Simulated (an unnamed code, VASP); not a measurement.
# Si3N4 (P6_3/m): VASP beside the unnamed code, part 2 of 3

Aim: how closely do two programs agree when they are given the same cell, functional and k mesh? Of the first pair: The cell is taken from a series of runs on this material, whose earlier steps may have relaxed, scaled, displaced or heated it; both programs get it as it stands.

VASP 6.6.1 and the unnamed code.

So far. Step 3 (VASP: single point, PBEsol, pair 1): The run ends at a pressure of 0.24 GPa, with forces up to 0.0075 eV/Å.

### 5. The unnamed code: relaxation, PBEsol

Level of this step: the unnamed code beside VASP: Kohn-Sham DFT, plane waves, PBEsol (unnamed code).

This run makes the geometry at which the two programs are then compared. This pair takes another cell of the material, with 42 atoms against 14 for the pair before.

The structure compared here is the end of the unnamed-code relaxation.

File input.yaml:

```yaml
crystal:
  lattice:
    - [11.43668587, 6.60297367, 0.0]
    - [-11.43668587, 6.60297367, 0.0]
    - [0.0, 0.0, 2.91025578]
  atoms:
    - { symbol: Si, position: [0.0195, 0.806555, 0.75] }
    - { symbol: Si, position: [0.352834, 0.473222, 0.75] }
    - { symbol: Si, position: [0.686167, 0.139889, 0.75] }
    - { symbol: Si, position: [0.212945, 0.0195, 0.25] }
    - { symbol: Si, position: [0.546278, 0.686167, 0.25] }
    - { symbol: Si, position: [0.879612, 0.352834, 0.25] }
    - { symbol: Si, position: [0.139889, 0.453722, 0.25] }
    - { symbol: Si, position: [0.473222, 0.120388, 0.25] }
    - { symbol: Si, position: [0.806555, 0.787055, 0.25] }
    - { symbol: Si, position: [0.193445, 0.212945, 0.75] }
    - { symbol: Si, position: [0.526778, 0.879612, 0.75] }
    - { symbol: Si, position: [0.860111, 0.546278, 0.75] }
    - { symbol: Si, position: [0.120388, 0.647166, 0.75] }
    - { symbol: Si, position: [0.453722, 0.313833, 0.75] }
    - { symbol: Si, position: [0.787055, 0.9805, 0.75] }
    - { symbol: Si, position: [0.313833, 0.860111, 0.25] }
    - { symbol: Si, position: [0.647166, 0.526778, 0.25] }
    - { symbol: Si, position: [0.9805, 0.193445, 0.25] }
    - { symbol: "N", position: [0.0, 0.666667, 0.75] }
    - { symbol: "N", position: [0.333333, 0.333333, 0.75] }
    - { symbol: "N", position: [0.666667, 0.0, 0.75] }
    - { symbol: "N", position: [0.0, 0.333333, 0.25] }
    - { symbol: "N", position: [0.333333, 0.0, 0.25] }
    - { symbol: "N", position: [0.666667, 0.666667, 0.25] }
    - { symbol: "N", position: [0.213458, 0.456533, 0.75] }
    - { symbol: "N", position: [0.546792, 0.123199, 0.75] }
    - { symbol: "N", position: [0.880125, 0.789866, 0.75] }
    - { symbol: "N", position: [0.090259, 0.880125, 0.25] }
    - { symbol: "N", position: [0.423592, 0.546792, 0.25] }
    - { symbol: "N", position: [0.756926, 0.213458, 0.25] }
    - { symbol: "N", position: [0.123199, 0.576408, 0.25] }
    - { symbol: "N", position: [0.456533, 0.243074, 0.25] }
    - { symbol: "N", position: [0.789866, 0.909741, 0.25] }
    - { symbol: "N", position: [0.210134, 0.090259, 0.75] }
    - { symbol: "N", position: [0.543467, 0.756926, 0.75] }
    - { symbol: "N", position: [0.876801, 0.423592, 0.75] }
    - { symbol: "N", position: [0.119875, 0.210134, 0.25] }
    - { symbol: "N", position: [0.453208, 0.876801, 0.25] }
    - { symbol: "N", position: [0.786542, 0.543467, 0.25] }
    - { symbol: "N", position: [0.243074, 0.786542, 0.75] }
    - { symbol: "N", position: [0.576408, 0.453208, 0.75] }
    - { symbol: "N", position: [0.909741, 0.119875, 0.75] }
basis:
  ecutwfc: 420.0
  ecutrho_ratio: 4
  xc_grid: 2
  fft_grid_basis: typed
  precision: f64
kpoints:
  mp_grid: { grid: [1, 1, 3], shift: [0.25, 0.25, 0.25] }
hamiltonian:
  xc: pbesol
  pseudopotentials:
    kind: paw
    xc_functional: pbe
    paw:
      folder: soft_1
      "N": "soft_1/N.paw"
      Si: "soft_1/Si.paw"
scf:
  max_iter: 100
  self_checks: high
  occupations: { method: fixed }
relax:
  f_tol: 0.015
  max_steps: 60
output:
  forces: true
checkpoint:
  write: "../host.relax.run"
  compress: false
  write_wavefunctions: true
  write_every: 100000
```

Run with:

```
$ dft run input.yaml --threads 32 --pin off --max-ram 84787MiB --backend cuda --events-out ev --progress --plain --runs-dir out --max-vram 78GiB
```

Numbers of over 12 decimals in the logs are rounded to 6 here.

Output:

```text
Warning: the atoms were moved onto the symmetric positions of the space group found under crystal.symmetry.tolerance 1.0e-5 (fractional; no operation is sought that the atoms, as they stand in a round, miss by more than twice it, and no atom is moved by as much as it), and the run uses the moved positions. Before a round's move an operation carried an atom to 1.52e-5 Å from where it should land, the largest such dist
[...]
F+E_penalty+E_count = -20321.46225876 eV   max|allowed force component| = 3.011e-3 eV/Å
  atoms:
    - { symbol: Si, position: [0.019500, 0.806555, 0.750000] }
    - { symbol: Si, position: [0.352834, 0.473222, 0.750000] }
    - { symbol: Si, position: [0.686167, 0.139889, 0.750000] }
    - { symbol: Si, position: [0.212945, 0.019500, 0.250000] }
    - { symbol: Si, position: [0.546278, 0.686167, 0.250000] }
    - { symbol: Si, position: [0.879612, 0.352834, 0.250000] }
  [... 36 more lines of this table ...]
[key lines of the parts left out:]
SCF converged after 3 iterations
Free energy (F): -20321.462259 eV
Fermi energy:    7.890645 eV
```

Run time: 2.4 s. Hardware: 1 × NVIDIA GB200 (shared by up to 2 runs) with 32 threads of Arm Neoverse V2, shared host; peak memory 1.1 GiB.

### 6. VASP: single point, PBEsol, pair 2

The same cell, functional and mesh now go to VASP, with its own data sets.

File INCAR:

```
SYSTEM = Si3N4
PREC = Accurate
ENCUT = 520
EDIFF = 1E-06
NELM = 120
ISMEAR = 0
SIGMA = 0.01
LREAL = Auto
ALGO = Normal
GGA = PS
NBANDS = 128
LORBIT = 11
LWAVE = .FALSE.
LCHARG = .FALSE.
ISIF = 2
ISYM = 2
LASPH = .TRUE.
GGA_COMPAT = .FALSE.
EFERMI = MIDGAP
KPAR = 2
NCORE = 2
```

File POSCAR:

```
Si3N4
1.0
   11.4366858737      6.6029736678      0.0000000000
  -11.4366858737      6.6029736678      0.0000000000
    0.0000000000      0.0000000000      2.9102557800
Si N
18 24
Direct
    0.0195000000      0.8065561111      0.7500000000
    0.3528333333      0.4732227778      0.7500000000
    0.6861666667      0.1398894444      0.7500000000
    0.2129438889      0.0195000000      0.2500000000
    0.5462772222      0.6861666667      0.2500000000
    0.8796105556      0.3528333333      0.2500000000
    0.1398894444      0.4537227778      0.2500000000
    0.4732227778      0.1203894444      0.2500000000
    0.8065561111      0.7870561111      0.2500000000
    0.1934438889      0.2129438889      0.7500000000
    0.5267772222      0.8796105556      0.7500000000
    0.8601105556      0.5462772222      0.7500000000
    0.1203894444      0.6471666667      0.7500000000
    0.4537227778      0.3138333333      0.7500000000
    0.7870561111      0.9805000000      0.7500000000
    0.3138333333      0.8601105556      0.2500000000
    0.6471666667      0.5267772222      0.2500000000
    0.9805000000      0.1934438889      0.2500000000
    0.0000000000      0.6666666667      0.7500000000
    0.3333333333      0.3333333333      0.7500000000
    0.6666666667      0.0000000000      0.7500000000
    0.0000000000      0.3333333333      0.2500000000
    0.3333333333      0.0000000000      0.2500000000
    0.6666666667      0.6666666667      0.2500000000
    0.2134588889      0.4565327778      0.7500000000
    0.5467922222      0.1231994444      0.7500000000
    0.8801255556      0.7898661111      0.7500000000
    0.0902594444      0.8801255556      0.2500000000
    0.4235927778      0.5467922222      0.2500000000
    0.7569261111      0.2134588889      0.2500000000
    0.1231994444      0.5764072222      0.2500000000
    0.4565327778      0.2430738889      0.2500000000
    0.7898661111      0.9097405556      0.2500000000
    0.2101338889      0.0902594444      0.7500000000
    0.5434672222      0.7569261111      0.7500000000
    0.8768005556      0.4235927778      0.7500000000
    0.1198744444      0.2101338889      0.2500000000
    0.4532077778      0.8768005556      0.2500000000
    0.7865411111      0.5434672222      0.2500000000
    0.2430738889      0.7865411111      0.7500000000
    0.5764072222      0.4532077778      0.7500000000
    0.9097405556      0.1198744444      0.7500000000
```

File KPOINTS:

```
Points of the shifted mesh
3
Reciprocal
 0.2500000000  0.2500000000  0.0833333333 1
 0.2500000000  0.2500000000  0.4166666667 1
 0.2500000000  0.2500000000  0.7500000000 1
```

PAW data sets: Si and N (PBE family, release 64).

Run with:

```
$ mpirun -np 16 vasp_std
```

Output:

```text
[banner, memory and clock lines left out]
running   16 mpi-ranks, on    1 nodes
[...]
[... a notice as in an earlier step ...]

 LDA part: xc-table for (Slater+PW92), standard interpolation
 POSCAR, INCAR and KPOINTS ok, starting setup
[...]
entering main loop
       N       E                     dE             d eps       ncg     rms          rms(c)
DAV:   1     0.890819126064E+03    0.89082E+03   -0.95608E+04   776   0.139E+03
DAV:   2    -0.324308201059E+03   -0.12151E+04   -0.11587E+04   952   0.296E+02
DAV:   3    -0.406851683667E+03   -0.82543E+02   -0.81898E+02   944   0.802E+01
DAV:   4    -0.408532180418E+03   -0.16805E+01   -0.16731E+01   936   0.119E+01
[...]
DAV:  14    -0.361176867041E+03   -0.10773E-04   -0.10434E-05   960   0.807E-03    0.395E-03
DAV:  15    -0.361176869671E+03   -0.26299E-05   -0.52513E-06   744   0.545E-03    0.218E-03
DAV:  16    -0.361176869520E+03    0.15053E-06   -0.32092E-07   624   0.186E-03
   1 F= -.36117687E+03 E0= -.36117687E+03  d E =0.000000E+00
```

Hardware: 16 MPI ranks of AMD EPYC 9R45 (Zen 5), shared host.

From OUTCAR (step 6):

```text
  Total        0.6756635      0.6756635      0.5871214     -0.0000003     -0.0000000      0.0000000
  in kB        2.4628624      2.4628624      2.1401172     -0.0000012     -0.0000000      0.0000000
  external PRESSURE =       2.3552807 kB  Pullay stress =       0.0000000 kB

 POSITION                                       TOTAL-FORCE (eV/Angst)
 -----------------------------------------------------------------------------------
     -9.00131      5.45443      2.18269        -0.003779      0.001278     -0.000000
     -1.37686      5.45443      2.18269        -0.003779      0.001278      0.000000
      6.24760      5.45443      2.18269        -0.003779      0.001278      0.000000
      2.21236      1.53482      0.72756        -0.002997     -0.002634      0.000000
     -1.59987      8.13779      0.72756        -0.002997     -0.002634     -0.000000
      6.02459      8.13779      0.72756        -0.002997     -0.002634     -0.000000
     -3.58921      3.91961      0.72756        -0.000783      0.003912     -0.000000
      4.03524      3.91961      0.72756        -0.000783      0.003912     -0.000000
      0.22302     10.52258      0.72756        -0.000783      0.003912      0.000000
     -0.22302      2.68337      2.18269         0.000783     -0.003912      0.000000
     -4.03524      9.28634      2.18269         0.000783     -0.003912      0.000000
      3.58921      9.28634      2.18269         0.000783     -0.003912      0.000000
     -6.02459      5.06815      2.18269         0.002997      0.002634     -0.000000
      1.59987      5.06815      2.18269         0.002997      0.002634      0.000000
[...]
-----------------------------------------------------------------------------------
    total drift:                                0.000000     -0.000000     -0.000000

  FREE ENERGIE OF THE ION-ELECTRON SYSTEM (eV)
  ---------------------------------------------------
  free  energy   TOTEN  =      -361.1768695205 eV

  energy  without entropy=     -361.1768695205  energy(sigma->0) =     -361.17686952

[... 3 further parts left out ...]
[key lines of the parts left out:]
E-fermi :   8.7786
```

The run ends at a pressure of 0.24 GPa, with forces up to 0.0073 eV/Å.

### 7. Side by side

What differs besides the data sets and the points named for the pairs above, as far as they apply: fixed occupations in the unnamed code, narrow Gaussian smearing in VASP; the cutoff is 420 eV in the unnamed code and 520 eV in VASP (PREC = Accurate, projectors in real space). Total energies have different zeros and are not compared.

Compared:

```tsv
quantity	unnamed code	VASP	difference
gap on the k mesh (eV)	4.777	4.774	+0.003
```

A gap on the mesh is an upper bound, since the band edges may lie between its points.

(Part 2 of 3 ends here.)

[Lines on the potential files, build, host, timing and source positions are cut from VASP's logs without a mark.]

[Logs are printed without paths, hosts, clocks, repeated set-up lines and the standing remarks that a program may print on its own settings, such as how far it seeks lower states.]

[Hosts, paths, dates, database ids (printed as entryN), source tags and the programs' standing remarks are cut or masked in the printed files.]

[VASP runs that did not converge can be left out without a line of their own.]
